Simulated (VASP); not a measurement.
# ZrHg (P4/mmm) in VASP: a series of runs, part 2 of 2

VASP 6.6.1.

## (3) Electric field gradients, PBEsol (21.89 Å³/atom)

This run uses another cell than the first one, of 21.89 Å³/atom.

INCAR reads:

```
SYSTEM = ZrHg
  ALGO = Normal
  EDIFF = 1E-8
  ENCUT = 520
  GGA = PS
  ISIF = 2
  ISMEAR = -1
  LASPH = .True.
  LCHARG = .False.
  LEFG = .True.
  LREAL = .False.
  LWAVE = .False.
  NBANDS = 19
  NELM = 80
  PREC = Accurate
  SIGMA = 0.03
```

KPOINTS reads:

```
k-points
0
Gamma
  13 13 10
  0 0 0
```

POSCAR reads:

```
ZrHg
1.0
    3.2087215522      0.0000000000      0.0000000000
    0.0000000000      3.2087215522      0.0000000000
    0.0000000000      0.0000000000      4.2517854695
Zr Hg
1 1
Direct
    0.5000000000      0.5000000000      0.5000000000
    0.0000000000      0.0000000000      0.0000000000
```

Potentials or basis: VASP PAW PBE potentials, release 64 (Zr_sv, Hg).

The run is started by

```
$ cat potpaw_PBE.64/Zr_sv/POTCAR potpaw_PBE.64/Hg/POTCAR > POTCAR
$ mpirun -np 1 vasp_std > vasp.out
```

OUTCAR:

```text
SYSTEM = ZrHg
   EDIFF = 1E-8
   ENCUT = 520
   GGA = PS
   ISIF = 2
   ISMEAR = -1
   LASPH = .True.
   LREAL = .False.
   NELM = 80
   PREC = Accurate

 ion  position               nearest neighbor table
   1  0.500  0.500  0.500-   2 3.11   2 3.11   2 3.11   2 3.11   2 3.11   2 3.11   2 3.11   2 3.11

   2  0.000  0.000  0.000-   1 3.11   1 3.11   1 3.11   1 3.11   1 3.11   1 3.11   1 3.11   1 3.11

  LATTYP: Found a simple tetragonal cell.
 ALAT       =     3.2087215522
 C/A-ratio  =     1.3250714966

  Lattice vectors:

 A1 = (   3.2087215522,   0.0000000000,   0.0000000000)
 A2 = (   0.0000000000,   3.2087215522,   0.0000000000)
 A3 = (   0.0000000000,   0.0000000000,   4.2517854695)

Analysis of symmetry for initial positions (statically):
=====================================================================
 Subroutine PRICEL returns:
 Original cell was already a primitive cell.

 Routine SETGRP: Setting up the symmetry group for a
 simple tetragonal supercell.
[... 718 lines left out ...]
      direct lattice vectors                 reciprocal lattice vectors
     3.208721552  0.000000000  0.000000000     0.311650601  0.000000000  0.000000000
     0.000000000  3.208721552  0.000000000     0.000000000  0.311650601  0.000000000
     0.000000000  0.000000000  4.251785469     0.000000000  0.000000000  0.235195310

 POSITION                                       TOTAL-FORCE (eV/Angst)
 -----------------------------------------------------------------------------------
      1.60436      1.60436      2.12589         0.000000      0.000000      0.000000
      0.00000      0.00000      0.00000         0.000000      0.000000      0.000000
 -----------------------------------------------------------------------------------
    total drift:                                0.000000      0.000000     -0.000000

  FREE ENERGIE OF THE ION-ELECTRON SYSTEM (eV)
  ---------------------------------------------------
  free  energy   TOTEN  =       -10.1993923897 eV

  energy  without entropy=      -10.1924892979  energy(sigma->0) =      -10.19594084

 Electric field gradients (V/A^2)
---------------------------------------------------------------------
 ion       V_xx      V_yy      V_zz      V_xy      V_xz      V_yz
---------------------------------------------------------------------
   1     -16.711   -16.711    33.422     0.000     0.000     0.000
   2     119.277   119.277  -238.555     0.000     0.000     0.000
---------------------------------------------------------------------

 Electric field gradients after diagonalization (V/A^2)
 (convention: |V_zz| > |V_xx| > |V_yy|)
----------------------------------------------------------------------
 ion       V_xx      V_yy      V_zz     asymmetry (V_yy - V_xx)/ V_zz
----------------------------------------------------------------------
   1     -16.711   -16.711    33.422       0.000
   2     119.277   119.277  -238.555       0.000
----------------------------------------------------------------------

           NMR quadrupolar parameters

 Cq : quadrupolar parameter    Cq=e*Q*V_zz/h
 eta: asymmetry parameters     (V_yy - V_xx)/ V_zz
 Q  : nuclear electric quadrupole moment in mb (millibarn)
----------------------------------------------------------------------
 ion       Cq(MHz)       eta       Q (mb)
----------------------------------------------------------------------
   1       0.081       0.000       1.000
   2      -0.577       0.000       1.000
----------------------------------------------------------------------
```

OSZICAR:

```text
N       E                     dE             d eps       ncg     rms          rms(c)
DAV:   1     0.199224829199E+03    0.19922E+03   -0.13195E+04  6488   0.126E+03
DAV:   2    -0.102784417416E+01   -0.20025E+03   -0.19454E+03  6933   0.353E+02
DAV:   3    -0.106833330934E+02   -0.96555E+01   -0.95464E+01 10676   0.670E+01
DAV:   4    -0.109207374372E+02   -0.23740E+00   -0.23641E+00  7605   0.754E+00
DAV:   5    -0.109246381780E+02   -0.39007E-02   -0.39004E-02  8477   0.850E-01    0.104E+01
DAV:   6    -0.103063601404E+02    0.61828E+00   -0.11326E+00  7139   0.102E+01    0.511E+00
DAV:   7    -0.102044731566E+02    0.10189E+00   -0.28713E-01  7379   0.370E+00    0.172E+00
DAV:   8    -0.101999781121E+02    0.44950E-02   -0.15920E-02  7838   0.835E-01    0.773E-01
DAV:   9    -0.101993931862E+02    0.58493E-03   -0.21768E-03  7684   0.491E-01    0.754E-02
DAV:  10    -0.101993829482E+02    0.10238E-04   -0.16768E-04  8436   0.794E-02    0.313E-02
DAV:  11    -0.101993922921E+02   -0.93439E-05   -0.13263E-05  7840   0.341E-02    0.998E-03
DAV:  12    -0.101993925385E+02   -0.24642E-06   -0.10748E-06  7363   0.963E-03    0.389E-03
DAV:  13    -0.101993923821E+02    0.15647E-06   -0.12466E-07  8401   0.295E-03    0.614E-04
DAV:  14    -0.101993923897E+02   -0.76575E-08   -0.45117E-09  4222   0.586E-04
   1 F= -.10199392E+02 E0= -.10195941E+02  d E =-.690309E-02
```

stdout:

```text
POSCAR found type information on POSCAR ZrHg
 POSCAR found :  2 types and       2 ions
 scaLAPACK will be used
 -----------------------------------------------------------------------------
|                                                                             |
|                                                                             |
|     You enforced a specific xc type in the INCAR file but a different       |
|     I HOPE YOU KNOW WHAT YOU ARE DOING!                                     |
|                                                                             |
 -----------------------------------------------------------------------------

 LDA part: xc-table for (Slater+PW92), standard interpolation
 POSCAR, INCAR and KPOINTS ok, starting setup
 FFT: planning ... GRIDC
 FFT: planning ... GRID_SOFT
 FFT: planning ... GRID
 WAVECAR not read
 entering main loop
ion   1

ion   2
```

It took 38 s on 1 thread of Intel Xeon 6975P-C (Granite Rapids), shared host; peak memory 0.25 GiB.

What came out:

- Free energy: -10.1994 eV
- Pressure: -6.2 GPa
- Band gap on the k mesh: zero (bands 12 and 13 overlap by 1.24 eV)
- Largest electric field gradient by atom: Zr +33.4; Hg -238.6 V/Å²

Electric field gradients, principal values (V/Å²):
```
atom    least   middle  greatest (by size)
1 Zr  -16.711  -16.711              33.422
2 Hg  119.277  119.277            -238.555
```

Caveat: the cell stands under tension; without QUAD_EFG the Cq values of the log hold for a quadrupole moment of 1 mb, not for the nuclei; the PAW data sets were made with another functional, which shifts forces and pressure a little; spin-orbit coupling is left out, which moves the levels of the heavy elements.

## (4) Electric field gradients, PBEsol (21.89 Å³/atom)

This run uses another cell than the first one, of 21.89 Å³/atom.

INCAR reads:

```
  PREC = Accurate
  ENCUT = 520
  EDIFF = 1E-8
  ISMEAR = -1
  SIGMA = 0.03
  LREAL = F
  LASPH = T
  NELM = 60
  ALGO = Normal
  ISIF = 2
  LWAVE = F
  LCHARG = F
  GGA = PS
  LEFG = T
  NBANDS = 19
```

KPOINTS reads:

```
regular mesh
0
Gamma
  13 13 10
```

POSCAR is that of step 3.

Potentials or basis: VASP PAW PBE potentials, release 64 (Zr_sv, Hg).

The run is started by

```
$ cat potpaw_PBE.64/Zr_sv/POTCAR potpaw_PBE.64/Hg/POTCAR > POTCAR
$ mpirun -np 1 vasp_std > vasp.out
```

OUTCAR:

```text
PREC = Accurate
   ENCUT = 520
   EDIFF = 1E-8
   ISMEAR = -1
   LREAL = F
   LASPH = T
   NELM = 60
   ISIF = 2
   GGA = PS

 ion  position               nearest neighbor table
   1  0.500  0.500  0.500-   2 3.11   2 3.11   2 3.11   2 3.11   2 3.11   2 3.11   2 3.11   2 3.11

   2  0.000  0.000  0.000-   1 3.11   1 3.11   1 3.11   1 3.11   1 3.11   1 3.11   1 3.11   1 3.11

  LATTYP: Found a simple tetragonal cell.
 ALAT       =     3.2087215522
 C/A-ratio  =     1.3250714966

  Lattice vectors:

 A1 = (   3.2087215522,   0.0000000000,   0.0000000000)
 A2 = (   0.0000000000,   3.2087215522,   0.0000000000)
 A3 = (   0.0000000000,   0.0000000000,   4.2517854695)

Analysis of symmetry for initial positions (statically):
=====================================================================
 Subroutine PRICEL returns:
 Original cell was already a primitive cell.

 Routine SETGRP: Setting up the symmetry group for a
[... 718 lines left out ...]
  volume of cell :       43.78
      direct lattice vectors                 reciprocal lattice vectors
     3.208721552  0.000000000  0.000000000     0.311650601  0.000000000  0.000000000
     0.000000000  3.208721552  0.000000000     0.000000000  0.311650601  0.000000000
     0.000000000  0.000000000  4.251785469     0.000000000  0.000000000  0.235195310

 POSITION                                       TOTAL-FORCE (eV/Angst)
 -----------------------------------------------------------------------------------
      1.60436      1.60436      2.12589         0.000000      0.000000      0.000000
      0.00000      0.00000      0.00000         0.000000      0.000000      0.000000
 -----------------------------------------------------------------------------------
    total drift:                                0.000000      0.000000     -0.000000

  FREE ENERGIE OF THE ION-ELECTRON SYSTEM (eV)
  ---------------------------------------------------
  free  energy   TOTEN  =       -10.1993923897 eV

  energy  without entropy=      -10.1924892979  energy(sigma->0) =      -10.19594084

 Electric field gradients (V/A^2)
---------------------------------------------------------------------
 ion       V_xx      V_yy      V_zz      V_xy      V_xz      V_yz
---------------------------------------------------------------------
   1     -16.711   -16.711    33.422     0.000     0.000     0.000
   2     119.277   119.277  -238.555     0.000     0.000     0.000
---------------------------------------------------------------------

 Electric field gradients after diagonalization (V/A^2)
 (convention: |V_zz| > |V_xx| > |V_yy|)
----------------------------------------------------------------------
 ion       V_xx      V_yy      V_zz     asymmetry (V_yy - V_xx)/ V_zz
----------------------------------------------------------------------
   1     -16.711   -16.711    33.422       0.000
   2     119.277   119.277  -238.555       0.000
----------------------------------------------------------------------

           NMR quadrupolar parameters

 Cq : quadrupolar parameter    Cq=e*Q*V_zz/h
 eta: asymmetry parameters     (V_yy - V_xx)/ V_zz
 Q  : nuclear electric quadrupole moment in mb (millibarn)
----------------------------------------------------------------------
 ion       Cq(MHz)       eta       Q (mb)
----------------------------------------------------------------------
   1       0.081       0.000       1.000
   2      -0.577       0.000       1.000
----------------------------------------------------------------------
```

OSZICAR:

```text
N       E                     dE             d eps       ncg     rms          rms(c)
DAV:   1     0.199224829199E+03    0.19922E+03   -0.13195E+04  6488   0.126E+03
DAV:   2    -0.102784417416E+01   -0.20025E+03   -0.19454E+03  6933   0.353E+02
DAV:   3    -0.106833330934E+02   -0.96555E+01   -0.95464E+01 10676   0.670E+01
DAV:   4    -0.109207374372E+02   -0.23740E+00   -0.23641E+00  7605   0.754E+00
DAV:   5    -0.109246381780E+02   -0.39007E-02   -0.39004E-02  8477   0.850E-01    0.104E+01
DAV:   6    -0.103063601404E+02    0.61828E+00   -0.11326E+00  7139   0.102E+01    0.511E+00
DAV:   7    -0.102044731566E+02    0.10189E+00   -0.28713E-01  7379   0.370E+00    0.172E+00
DAV:   8    -0.101999781121E+02    0.44950E-02   -0.15920E-02  7838   0.835E-01    0.773E-01
DAV:   9    -0.101993931862E+02    0.58493E-03   -0.21768E-03  7684   0.491E-01    0.754E-02
DAV:  10    -0.101993829482E+02    0.10238E-04   -0.16768E-04  8436   0.794E-02    0.313E-02
DAV:  11    -0.101993922921E+02   -0.93439E-05   -0.13263E-05  7840   0.341E-02    0.998E-03
DAV:  12    -0.101993925385E+02   -0.24642E-06   -0.10748E-06  7363   0.963E-03    0.389E-03
DAV:  13    -0.101993923821E+02    0.15647E-06   -0.12466E-07  8401   0.295E-03    0.614E-04
DAV:  14    -0.101993923897E+02   -0.76575E-08   -0.45117E-09  4222   0.586E-04
   1 F= -.10199392E+02 E0= -.10195941E+02  d E =-.690309E-02
```

stdout:

```text
POSCAR found type information on POSCAR ZrHg
 POSCAR found :  2 types and       2 ions
 scaLAPACK will be used
 -----------------------------------------------------------------------------
|                                                                             |
|                                                                             |
|     You enforced a specific xc type in the INCAR file but a different       |
|     I HOPE YOU KNOW WHAT YOU ARE DOING!                                     |
|                                                                             |
 -----------------------------------------------------------------------------

 LDA part: xc-table for (Slater+PW92), standard interpolation
 POSCAR, INCAR and KPOINTS ok, starting setup
 FFT: planning ... GRIDC
 FFT: planning ... GRID_SOFT
 FFT: planning ... GRID
 WAVECAR not read
 entering main loop
ion   1

ion   2
```

Wall time 35 s (1 thread of Intel Xeon 6975P-C (Granite Rapids), shared host); peak memory 0.27 GiB.

Results:

* Free energy: -10.1994 eV
* Pressure: -6.2 GPa
* Band gap on the k mesh: zero (bands 12 and 13 overlap by 1.24 eV)
* Largest electric field gradient by atom: Zr +33.4; Hg -238.6 V/Å²

Stress tensor (GPa, compression positive):
```
-6.38  0.00  0.00
 0.00 -6.38  0.00
 0.00  0.00 -5.84
```

Levels at points of the mesh, in eV from the Fermi level:
| k point | band 8 | band 9 | band 10 | band 11 | band 12 | band 13 | band 14 | band 15 | band 16 | band 17 |
| --- | --- | --- | --- | --- | --- | --- | --- | --- | --- | --- |
| (0.00, 0.00, 0.00) | -6.92 | -6.92 | -6.54 | -0.72 | -0.52 | 1.58 | 3.11 | 3.11 | 4.03 | 7.52 |
| (0.00, 0.00, 0.50) | -6.84 | -6.52 | -6.09 | -4.31 | -1.02 | 1.34 | 1.81 | 1.81 | 3.93 | 11.32 |

Electric field gradients, principal values (V/Å²):
```
atom    least   middle  greatest (by size)
1 Zr  -16.711  -16.711              33.422
2 Hg  119.277  119.277            -238.555
```

Caveat: the cell stands under tension; without QUAD_EFG the Cq values of the log hold for a quadrupole moment of 1 mb, not for the nuclei; the PAW data sets were made with another functional, which shifts forces and pressure a little; spin-orbit coupling is left out, which moves the levels of the heavy elements.
